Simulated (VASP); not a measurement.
# Na3Ga4Si8O24 (a cell with a defect) in VASP: relaxation of the atoms with PBEsol

Aim: the relaxation of the atoms of Na3Ga4Si8O24 (a cell with a defect) with PBEsol.

Program: VASP 6.6.1. These are calculated values, not measurements. Logs are shortened: lines on timing, memory, paths and dates and some standing lists are left out, and cuts for length are marked.

### 1 The cell of the first run

The cell holds a defect, 39 atoms: a = 6.483 Å, b = 6.483 Å, c = 10.578 Å, α = 103.02°, β = 103.02°, γ = 84.49°.

### 2 Relaxation of the atoms, PBEsol, collinear spin

INCAR

```
PREC = Accurate ; ENCUT = 520
EDIFF = 1E-6 ; ISMEAR = -1
SIGMA = 0.01 ; LREAL = Auto
LASPH = T ; NELM = 150
ALGO = Normal ; ISIF = 2
LWAVE = F ; LCHARG = F
ISPIN = 2 ; MAGMOM = 0 0 0 0 0 0 0 0 0 0 0 0 0 0 0 0.05 0.05 0.05 0.05 0.07 0.21 0.05 0.05 0.04 0.04 0.02 0.02 0.05 0.05 0.1 0.1 0.21 0.07 0.19 0.19 0.03 0.03 0.02 0.02
LORBIT = 11 ; NUPDOWN = 2.0
GGA = PS ; IBRION = 2
NSW = 100 ; EDIFFG = -0.02
NELECT = 248.0 ; NCORE = 4
```

KPOINTS

```
Automatic mesh
0
Gamma
  1 1 1
```

POSCAR

```
Na3Ga4Si8O24
1.0
    4.7994392900     -4.3589681300      0.0080731500
    4.7994392900      4.3589681300      0.0080731500
   -3.2362660700      0.0000000000     10.0712826200
Na Ga Si O
3 4 8 24
Direct
    0.3001833700      0.6998166300      0.1250000000
    0.6998166300      0.3001833700      0.3750000000
    0.6998166300      0.3001833700      0.8750000000
    0.9021128400      0.0978871600      0.1250000000
    0.0978871600      0.9021128400      0.3750000000
    0.9021128400      0.0978871600      0.6250000000
    0.0978871600      0.9021128400      0.8750000000
    0.1991791800      0.3822888200      0.3652136000
    0.8008208200      0.6177111800      0.1347864000
    0.6177111800      0.8008208200      0.3847864000
    0.3822888200      0.1991791800      0.1152136000
    0.1991791800      0.3822888200      0.8652136000
    0.8008208200      0.6177111800      0.6347864000
    0.6177111800      0.8008208200      0.8847864000
    0.3822888200      0.1991791800      0.6152136000
    0.6368127700      0.6568296000      0.4968328400
    0.3431704000      0.3631872300      0.2531671600
    0.3631872300      0.3431704000      0.0031671600
    0.6568296000      0.6368127700      0.2468328400
    0.3817026500      0.9016666600      0.3487811900
    0.0983333400      0.6182973500      0.4012188100
    0.6182973500      0.0983333400      0.1512188100
    0.9016666600      0.3817026500      0.0987811900
    0.9674506100      0.8101023100      0.1832069800
    0.1898976900      0.0325493900      0.0667930200
    0.0325493900      0.1898976900      0.3167930200
    0.8101023100      0.9674506100      0.4332069800
    0.6368127700      0.6568296000      0.9968328400
    0.3431704000      0.3631872300      0.7531671600
    0.3631872300      0.3431704000      0.5031671600
    0.6568296000      0.6368127700      0.7468328400
    0.3817026500      0.9016666600      0.8487811900
    0.0983333400      0.6182973500      0.9012188100
    0.6182973500      0.0983333400      0.6512188100
    0.9016666600      0.3817026500      0.5987811900
    0.9674506100      0.8101023100      0.6832069800
    0.1898976900      0.0325493900      0.5667930200
    0.0325493900      0.1898976900      0.8167930200
    0.8101023100      0.9674506100      0.9332069800
```

Potentials or basis: VASP PAW PBE potentials, release 64 (Na_pv, Ga_d, Si, O).

Run with:

```
> cat potpaw_PBE.64/Na_pv/POTCAR potpaw_PBE.64/Ga_d/POTCAR potpaw_PBE.64/Si/POTCAR potpaw_PBE.64/O/POTCAR > POTCAR
> mpirun -np 4 vasp_gam > vasp.out
```

OUTCAR:

```text
PREC = Accurate
   ENCUT = 520
   EDIFF = 1E-6
   ISMEAR = -1
   LREAL = Auto
   LASPH = T
   NELM = 150
   ISIF = 2
   ISPIN = 2
   LORBIT = 11
   NUPDOWN = 2.0
   GGA = PS
   IBRION = 2
   NSW = 100
   EDIFFG = -0.02
   NELECT = 248.0

 ion  position               nearest neighbor table
   1  0.300  0.700  0.125-  24 2.38  25 2.38
   2  0.700  0.300  0.375-  26 2.38  27 2.38
   3  0.700  0.300  0.875-  38 2.38  39 2.38
   4  0.902  0.098  0.125-  22 1.92  23 1.92  26 1.99  39 1.99  24 2.07  25 2.07
   5  0.098  0.902  0.375-  20 1.92  21 1.92  24 1.99  37 1.99  27 2.07  26 2.07
   6  0.902  0.098  0.625-  34 1.92  35 1.92  27 1.99  38 1.99  37 2.07  36 2.07
   7  0.098  0.902  0.875-  32 1.92  33 1.92  25 1.99  36 1.99  38 2.07  39 2.07
   8  0.199  0.382  0.365-  21 1.60  17 1.64  26 1.65  30 1.66  11 3.09  15 3.09
   9  0.801  0.618  0.135-  23 1.60  19 1.64  24 1.65  28 1.66  10 3.09  14 3.09
  10  0.618  0.801  0.385-  20 1.60  16 1.64  27 1.65  19 1.66   9 3.09  13 3.09
  11  0.382  0.199  0.115-  22 1.60  18 1.64  25 1.65  17 1.66   8 3.09  12 3.09
  12  0.199  0.382  0.865-  33 1.60  29 1.64  38 1.65  18 1.66  11 3.09  15 3.09
  13  0.801  0.618  0.635-  35 1.60  31 1.64  36 1.65  16 1.66  10 3.09  14 3.09
  14  0.618  0.801  0.885-  32 1.60  28 1.64  39 1.65  31 1.66   9 3.09  13 3.09
  15  0.382  0.199  0.615-  34 1.60  30 1.64  37 1.65  29 1.66   8 3.09  12 3.09
  16  0.637  0.657  0.497-  10 1.64  13 1.66
  17  0.343  0.363  0.253-   8 1.64  11 1.66
  18  0.363  0.343  0.003-  11 1.64  12 1.66
  19  0.657  0.637  0.247-   9 1.64  10 1.66
  20  0.382  0.902  0.349-  10 1.60   5 1.92
  21  0.098  0.618  0.401-   8 1.60   5 1.92
  22  0.618  0.098  0.151-  11 1.60   4 1.92
  23  0.902  0.382  0.099-   9 1.60   4 1.92
  24  0.967  0.810  0.183-   9 1.65   5 1.99   4 2.07   1 2.38
  25  0.190  0.033  0.067-  11 1.65   7 1.99   4 2.07   1 2.38
  26  0.033  0.190  0.317-   8 1.65   4 1.99   5 2.07   2 2.38
  27  0.810  0.967  0.433-  10 1.65   6 1.99   5 2.07   2 2.38
  28  0.637  0.657  0.997-  14 1.64   9 1.66
  29  0.343  0.363  0.753-  12 1.64  15 1.66
  30  0.363  0.343  0.503-  15 1.64   8 1.66
  31  0.657  0.637  0.747-  13 1.64  14 1.66
  32  0.382  0.902  0.849-  14 1.60   7 1.92
  33  0.098  0.618  0.901-  12 1.60   7 1.92
  34  0.618  0.098  0.651-  15 1.60   6 1.92
  35  0.902  0.382  0.599-  13 1.60   6 1.92
  36  0.967  0.810  0.683-  13 1.65   7 1.99   6 2.07
  37  0.190  0.033  0.567-  15 1.65   5 1.99   6 2.07
  38  0.033  0.190  0.817-  12 1.65   6 1.99   7 2.07   3 2.38
  39  0.810  0.967  0.933-  14 1.65   4 1.99   7 2.07   3 2.38

  LATTYP: Found a base centered monoclinic cell.
 ALAT       =     9.5988921599
 B/A-ratio  =     0.9082231694
 C/A-ratio  =     1.1020517464
 COS(beta)  =    -0.3043274498

  Lattice vectors:

 A1 = (   4.7994392900,  -4.3589681300,   0.0080731500)
 A2 = (   4.7994392900,   4.3589681300,   0.0080731500)
 A3 = (  -3.2362660700,   0.0000000000,  10.0712826200)

Analysis of symmetry for initial positions (statically):
=====================================================================
 Subroutine PRICEL returns:
 Original cell was already a primitive cell.

 Routine SETGRP: Setting up the symmetry group for a
 base centered monoclinic supercell.

 Subroutine GETGRP returns: Found  2 space group operations
 (whereof  1 operations were pure point group operations)
 out of a pool of  4 trial point group operations.

The static configuration has the point symmetry C_1 .
 The point group associated with its full space group is C_2 .

Analysis of symmetry for dynamics (positions and initial velocities):
=====================================================================
 Subroutine PRICEL returns:
 Original cell was already a primitive cell.

 Routine SETGRP: Setting up the symmetry group for a
 base centered monoclinic supercell.

 Subroutine GETGRP returns: Found  2 space group operations
 (whereof  1 operations were pure point group operations)
 out of a pool of  4 trial point group operations.

The dynamic configuration has the point symmetry C_1 .
 The point group associated with its full space group is C_2 .

Analysis of structural, dynamic, and magnetic symmetry:
=====================================================================
 Subroutine PRICEL returns:
 Original cell was already a primitive cell.

 Routine SETGRP: Setting up the symmetry group for a
 base centered monoclinic supercell.

 Subroutine GETGRP returns: Found  2 space group operations
 (whereof  1 operations were pure point group operations)
[... 153 lines left out ...]
   EDIFF  = 0.1E-05   stopping-criterion for ELM
   LREAL  =      T    real-space projection
   EDIFFG = -.2E-01   stopping-criterion for IOM
   NSW    =    100    number of steps for IOM
   IBRION =      2    ionic relax: 0-MD 1-quasi-New 2-CG
   NFREE  =      1    steps in history (QN), initial steepest desc. (CG)
   ISIF   =      2    stress and relaxation
   ISYM   =      2    0-nonsym 1-usesym 2-fastsym
   POTIM  = 0.5000    time-step for ionic-motion
   TEBEG  =    0.0;   TEEND  =   0.0 temperature during run
   PSTRESS=    0.0 pullay stress
   NELECT =     248.0000    total number of electrons
   NUPDOWN=       2.0000    fix difference up-down
   EMIN   =  10.00;   EMAX   =-10.00  energy-range for DOS
   EFERMI =   0.00;   METHOD = LEGACY
   ISMEAR =    -1;   SIGMA  =   0.01  broadening in eV -4-tet -1-fermi 0-gaus
   EFERMI_NEDOS =   21; number of points for ismear=-14 and -15
   IALGO  =     38    algorithm
   IMIX   =      4    mixing-type and parameters
     AMIX     =   0.40;   BMIX     =  1.00
     AMIX_MAG =   1.60;   BMIX_MAG =  1.00
  volume/ion in A,a.u.               =      10.81        72.96
  Fermi-wavevector in a.u.,A,eV,Ry     =   1.371674  2.592088 25.599212  1.881489
  Thomas-Fermi vector in A             =   2.497349
   LORBIT       =     11    0 simple, 1 ext, 2 COOP (PROOUT), +10 PAW based schemes
   GGA     = PS    functional components
   LHFCALC =     F    Hartree Fock is set to
   AEXX    =    0.0000 exact exchange contribution
   IVDW    =     0    specifies the selected vdW correction
   LEPSILON=     F    determine dielectric tensor
   LRPA    =     F    only Hartree local field effects (RPA)
 conjugate gradient relaxation of ions
 spin polarized calculation
  energy-cutoff  :      520.00
  volume of cell :      421.62
 maximum number of plane-waves:      5676
 NGX is ok and might be reduce to    48
   NGX = 25   NGY = 25   NGZ = 39

--------------------------------------- Ionic step        1  -------------------------------------------

 number of electron     248.0000006 magnetization       1.9999993

 Free energy of the ion-electron system (eV)
  ---------------------------------------------------
  ext. energy  EPLUGINS =         0.00000000
  ---------------------------------------------------
  free energy    TOTEN  =      -286.04198518 eV

  energy without entropy =     -286.03127828  energy(sigma->0) =     -286.03663173

------------------------ aborting loop because EDIFF is reached ----------------------------------------

  FORCE on cell =-STRESS in cart. coord.  units (eV):
  Direction    XX          YY          ZZ          XY          YZ          ZX
  --------------------------------------------------------------------------------------
  -------------------------------------------------------------------------------------
  Total       -6.6521280     -7.9323169    -13.3212952      0.0000000      0.0000000      1.2542458
  in kB      -25.2782801    -30.1430354    -50.6213098      0.0000000      0.0000000      4.7661706
  external PRESSURE =     -35.3475418 kB  Pullay stress =       0.0000000 kB
[... 200 lines left out ...]
  FREE ENERGIE OF THE ION-ELECTRON SYSTEM (eV)
  ---------------------------------------------------
  free  energy   TOTEN  =      -286.1460121027 eV

  energy  without entropy=     -286.1381085031  energy(sigma->0) =     -286.14206030

[... ionic steps 4 to 21 ...]

--------------------------------------- Ionic step       22  -------------------------------------------

 number of electron     247.9999984 magnetization       1.9999999

------------------------ aborting loop because EDIFF is reached ----------------------------------------
[... 141 lines left out ...]
--------------------------------------- Ionic step       24  -------------------------------------------

 number of electron     247.9999983 magnetization       1.9999999

 Free energy of the ion-electron system (eV)
  ---------------------------------------------------
  ext. energy  EPLUGINS =         0.00000000
  ---------------------------------------------------
  free energy    TOTEN  =      -286.30104012 eV

  energy without entropy =     -286.29721819  energy(sigma->0) =     -286.29912916

 E-fermi :   2.5419     XC(G=0): -10.6810

 val. band max:        2.5118519361   @ k =   0.0000   0.0000   0.0000
 cond. band min:       2.5718878372   @ k =   0.0000   0.0000   0.0000
 fundamental gap:      0.0600359012
 Fermi energy:         2.7170405674

 spin component 1

 k-point     1 :       0.0000    0.0000    0.0000
  band No.  band energies     occupation
      1     -17.5448      1.00000
      2     -17.5394      1.00000
      3     -17.5263      1.00000
      4     -17.5242      1.00000
      5     -17.5241      1.00000
      6     -17.5185      1.00000
[... 128 lines left out ...]
    135      11.7701      0.00000
    136      11.7864      0.00000
 Fermi energy:         2.5418696763

 spin component 2

 k-point     1 :       0.0000    0.0000    0.0000
  band No.  band energies     occupation
      1     -17.5413      1.00000
      2     -17.5372      1.00000
      3     -17.5261      1.00000
      4     -17.5221      1.00000
      5     -17.5217      1.00000
      6     -17.5178      1.00000
[... 128 lines left out ...]
    135      11.8082      0.00000
    136      11.8191      0.00000
 [bands above 136 left out]

------------------------ aborting loop because EDIFF is reached ----------------------------------------

  FORCE on cell =-STRESS in cart. coord.  units (eV):
  Direction    XX          YY          ZZ          XY          YZ          ZX
  --------------------------------------------------------------------------------------
  -------------------------------------------------------------------------------------
  Total       -4.8060884     -7.2265934     -8.3213997      0.0000000      0.0000000      0.2594702
  in kB      -18.2632759    -27.4612652    -31.6215613      0.0000000      0.0000000      0.9859945
  external PRESSURE =     -25.7820341 kB  Pullay stress =       0.0000000 kB
[... 54 lines left out ...]
  FREE ENERGIE OF THE ION-ELECTRON SYSTEM (eV)
  ---------------------------------------------------
  free  energy   TOTEN  =      -286.3010401195 eV

  energy  without entropy=     -286.2972181909  energy(sigma->0) =     -286.29912916

 reached required accuracy - stopping structural energy minimisation

 total charge

# of ion       s       p       d       tot
------------------------------------------
    1        0.047   5.994   0.000   6.041
    2        0.046   5.993   0.000   6.040
    3        0.046   5.993   0.000   6.040
    4        0.610   0.744  10.251  11.605
    5        0.608   0.748  10.254  11.609
    6        0.610   0.751  10.267  11.628
[... 31 lines left out ...]
   38        1.550   3.570   0.000   5.120
   39        1.550   3.567   0.000   5.117
--------------------------------------------------
tot         44.999 114.886  41.025 200.910

 magnetization (x)

# of ion       s       p       d       tot
------------------------------------------
    1       -0.000  -0.000   0.000  -0.000
    2       -0.000  -0.000   0.000  -0.000
    3       -0.000  -0.000   0.000  -0.000
    4       -0.001  -0.002   0.004   0.001
    5       -0.002  -0.003   0.003  -0.002
    6       -0.002  -0.001   0.002  -0.001
[... 31 lines left out ...]
   38        0.000   0.019   0.000   0.019
   39        0.000   0.022   0.000   0.022
--------------------------------------------------
tot          0.005   1.668   0.013   1.685
```

It took 17 min on 4 MPI ranks of AMD EPYC 7R43 (Zen 3), shared host; peak memory 0.23 GiB.

What came out:

```
Free energy                                           : -286.3010 eV
Energy gained by relaxing                             : 6.6 meV/atom
Ionic steps                                           : 24
Largest force after relaxing                          : 0.017 eV/Å
Net moment                                            : 2.00 μB per cell
Site moments                                          : Na -0.00; Ga +0.00, -0.00 (each value once); Si -0.01, -0.00 (each value once); O +0.05, +0.07, +0.21, +0.04, +0.02, +0.10, +0.19, +0.03 (each value once) μB
Valence electrons inside the program's atomic spheres : Na 6.04; Ga 11.61, 11.63 (each value once); Si 1.65, 1.64 (each value once); O 5.20, 5.11, 5.06, 5.12, 5.18, 5.08 (each value once)
```

Forces in eV/Å, atoms in the order of the input:
```
Na   0.000 -0.011  0.000
Na  -0.001 -0.004  0.005
Na   0.001 -0.004 -0.005
Ga   0.000 -0.004  0.000
Ga   0.005  0.004 -0.010
Ga   0.000  0.002  0.000
Ga  -0.005  0.004  0.010
Si  -0.005  0.005  0.000
Si  -0.004 -0.001  0.005
Si  -0.007 -0.009 -0.002
Si   0.004 -0.001 -0.005
Si   0.007 -0.009  0.002
Si   0.001  0.016 -0.006
Si   0.005  0.005  0.000
Si  -0.001  0.016  0.006
O    0.004  0.000 -0.005
O    0.006 -0.006  0.005
O   -0.003 -0.005 -0.003
O    0.003 -0.005  0.003
O    0.002  0.005 -0.006
O   -0.002 -0.003 -0.009
O    0.000 -0.008  0.007
O    0.000 -0.008 -0.007
O    0.013  0.005  0.005
O   -0.013  0.005 -0.005
O   -0.007 -0.002 -0.006
O    0.008  0.004 -0.002
O   -0.006 -0.006 -0.005
O   -0.004  0.000  0.005
O   -0.001  0.007  0.004
O    0.001  0.007 -0.004
O    0.002 -0.003  0.009
O   -0.002  0.005  0.006
O    0.002  0.001 -0.001
O   -0.002  0.001  0.001
O    0.003 -0.001 -0.012
O   -0.003 -0.001  0.012
O   -0.008  0.004  0.002
O    0.007 -0.002  0.006
```

Step by step:
| step | energy change (eV) | largest force (eV/Å) | pressure (GPa) |
| --- | --- | --- | --- |
| 1 | 0.0000 | 0.9131 | -3.53 |
| 2 | -0.0402 | 1.2331 | -3.75 |
| 3 | -0.1040 | 0.6912 | -3.72 |
| 4 | -0.1825 | 0.2993 | -3.26 |
| 5 | -0.1827 | 0.2702 | -3.29 |
| 6 | -0.2080 | 0.3757 | -3.00 |
| 7 | -0.2080 | 0.3609 | -3.01 |
| 8 | -0.2269 | 0.1779 | -2.93 |
| 9 | -0.2275 | 0.2275 | -2.91 |
| 10 | -0.2373 | 0.1302 | -2.85 |
| 11 | -0.2393 | 0.1813 | -2.80 |
| 12 | -0.2465 | 0.1265 | -2.73 |
| 13 | -0.2480 | 0.1258 | -2.69 |
| 14 | -0.2514 | 0.0943 | -2.68 |
| 15 | -0.2521 | 0.1257 | -2.67 |
| 16 | -0.2547 | 0.0740 | -2.65 |
| 17 | -0.2554 | 0.0890 | -2.63 |
| 18 | -0.2574 | 0.0614 | -2.61 |
| 19 | -0.2577 | 0.0679 | -2.60 |
| 20 | -0.2585 | 0.0402 | -2.60 |
| 21 | -0.2585 | 0.0402 | -2.60 |
| 22 | -0.2589 | 0.0318 | -2.59 |
| 23 | -0.2589 | 0.0404 | -2.58 |
| 24 | -0.2591 | 0.0170 | -2.58 |

Final structure:
```yaml
crystal:
  lattice:
    - [4.79944, -4.35897, 0.00807]
    - [4.79944, 4.35897, 0.00807]
    - [-3.23627, 0.00000, 10.07128]
  atoms:
    - { symbol: Na, position: [0.29995, 0.70005, 0.12500] }
    - { symbol: Na, position: [0.70043, 0.29845, 0.37505] }
    - { symbol: Na, position: [0.70155, 0.29957, 0.87495] }
    - { symbol: Ga, position: [0.90403, 0.09597, 0.12500] }
    - { symbol: Ga, position: [0.09972, 0.90430, 0.37755] }
    - { symbol: Ga, position: [0.91220, 0.08780, 0.62500] }
    - { symbol: Ga, position: [0.09570, 0.90028, 0.87245] }
    - { symbol: Si, position: [0.20069, 0.38046, 0.36275] }
    - { symbol: Si, position: [0.80257, 0.61750, 0.13759] }
    - { symbol: Si, position: [0.61925, 0.80132, 0.38669] }
    - { symbol: Si, position: [0.38250, 0.19743, 0.11241] }
    - { symbol: Si, position: [0.19868, 0.38075, 0.86331] }
    - { symbol: Si, position: [0.79478, 0.62093, 0.63714] }
    - { symbol: Si, position: [0.61954, 0.79931, 0.88725] }
    - { symbol: Si, position: [0.37907, 0.20522, 0.61286] }
    - { symbol: O, position: [0.64326, 0.65199, 0.49541] }
    - { symbol: O, position: [0.34493, 0.36093, 0.25106] }
    - { symbol: O, position: [0.36067, 0.34602, 0.00269] }
    - { symbol: O, position: [0.65398, 0.63933, 0.24731] }
    - { symbol: O, position: [0.38236, 0.90207, 0.35178] }
    - { symbol: O, position: [0.08762, 0.61422, 0.38952] }
    - { symbol: O, position: [0.61920, 0.09779, 0.14854] }
    - { symbol: O, position: [0.90221, 0.38080, 0.10146] }
    - { symbol: O, position: [0.96928, 0.81038, 0.18526] }
    - { symbol: O, position: [0.18962, 0.03072, 0.06474] }
    - { symbol: O, position: [0.03401, 0.18791, 0.31545] }
    - { symbol: O, position: [0.81206, 0.96741, 0.43416] }
    - { symbol: O, position: [0.63907, 0.65507, 0.99894] }
    - { symbol: O, position: [0.34801, 0.35674, 0.75459] }
    - { symbol: O, position: [0.36356, 0.34742, 0.50064] }
    - { symbol: O, position: [0.65258, 0.63644, 0.74936] }
    - { symbol: O, position: [0.38578, 0.91238, 0.86048] }
    - { symbol: O, position: [0.09793, 0.61764, 0.89822] }
    - { symbol: O, position: [0.61961, 0.10680, 0.64345] }
    - { symbol: O, position: [0.89320, 0.38039, 0.60655] }
    - { symbol: O, position: [0.95959, 0.81405, 0.68616] }
    - { symbol: O, position: [0.18595, 0.04041, 0.56384] }
    - { symbol: O, position: [0.03259, 0.18794, 0.81584] }
    - { symbol: O, position: [0.81209, 0.96599, 0.93455] }
```

Caveat: the k points lie up to 1.00 Å⁻¹ apart, too coarse for converged energies, forces and pressures; the cell carries a net charge on a neutralising background, which shifts energy and pressure; the cell is charged against a uniform background, so pressure and absolute levels hang on convention; the PAW data sets were made with another functional, which shifts forces and pressure a little; the total moment is fixed, so each spin has its own Fermi level and the state may be an excited one.
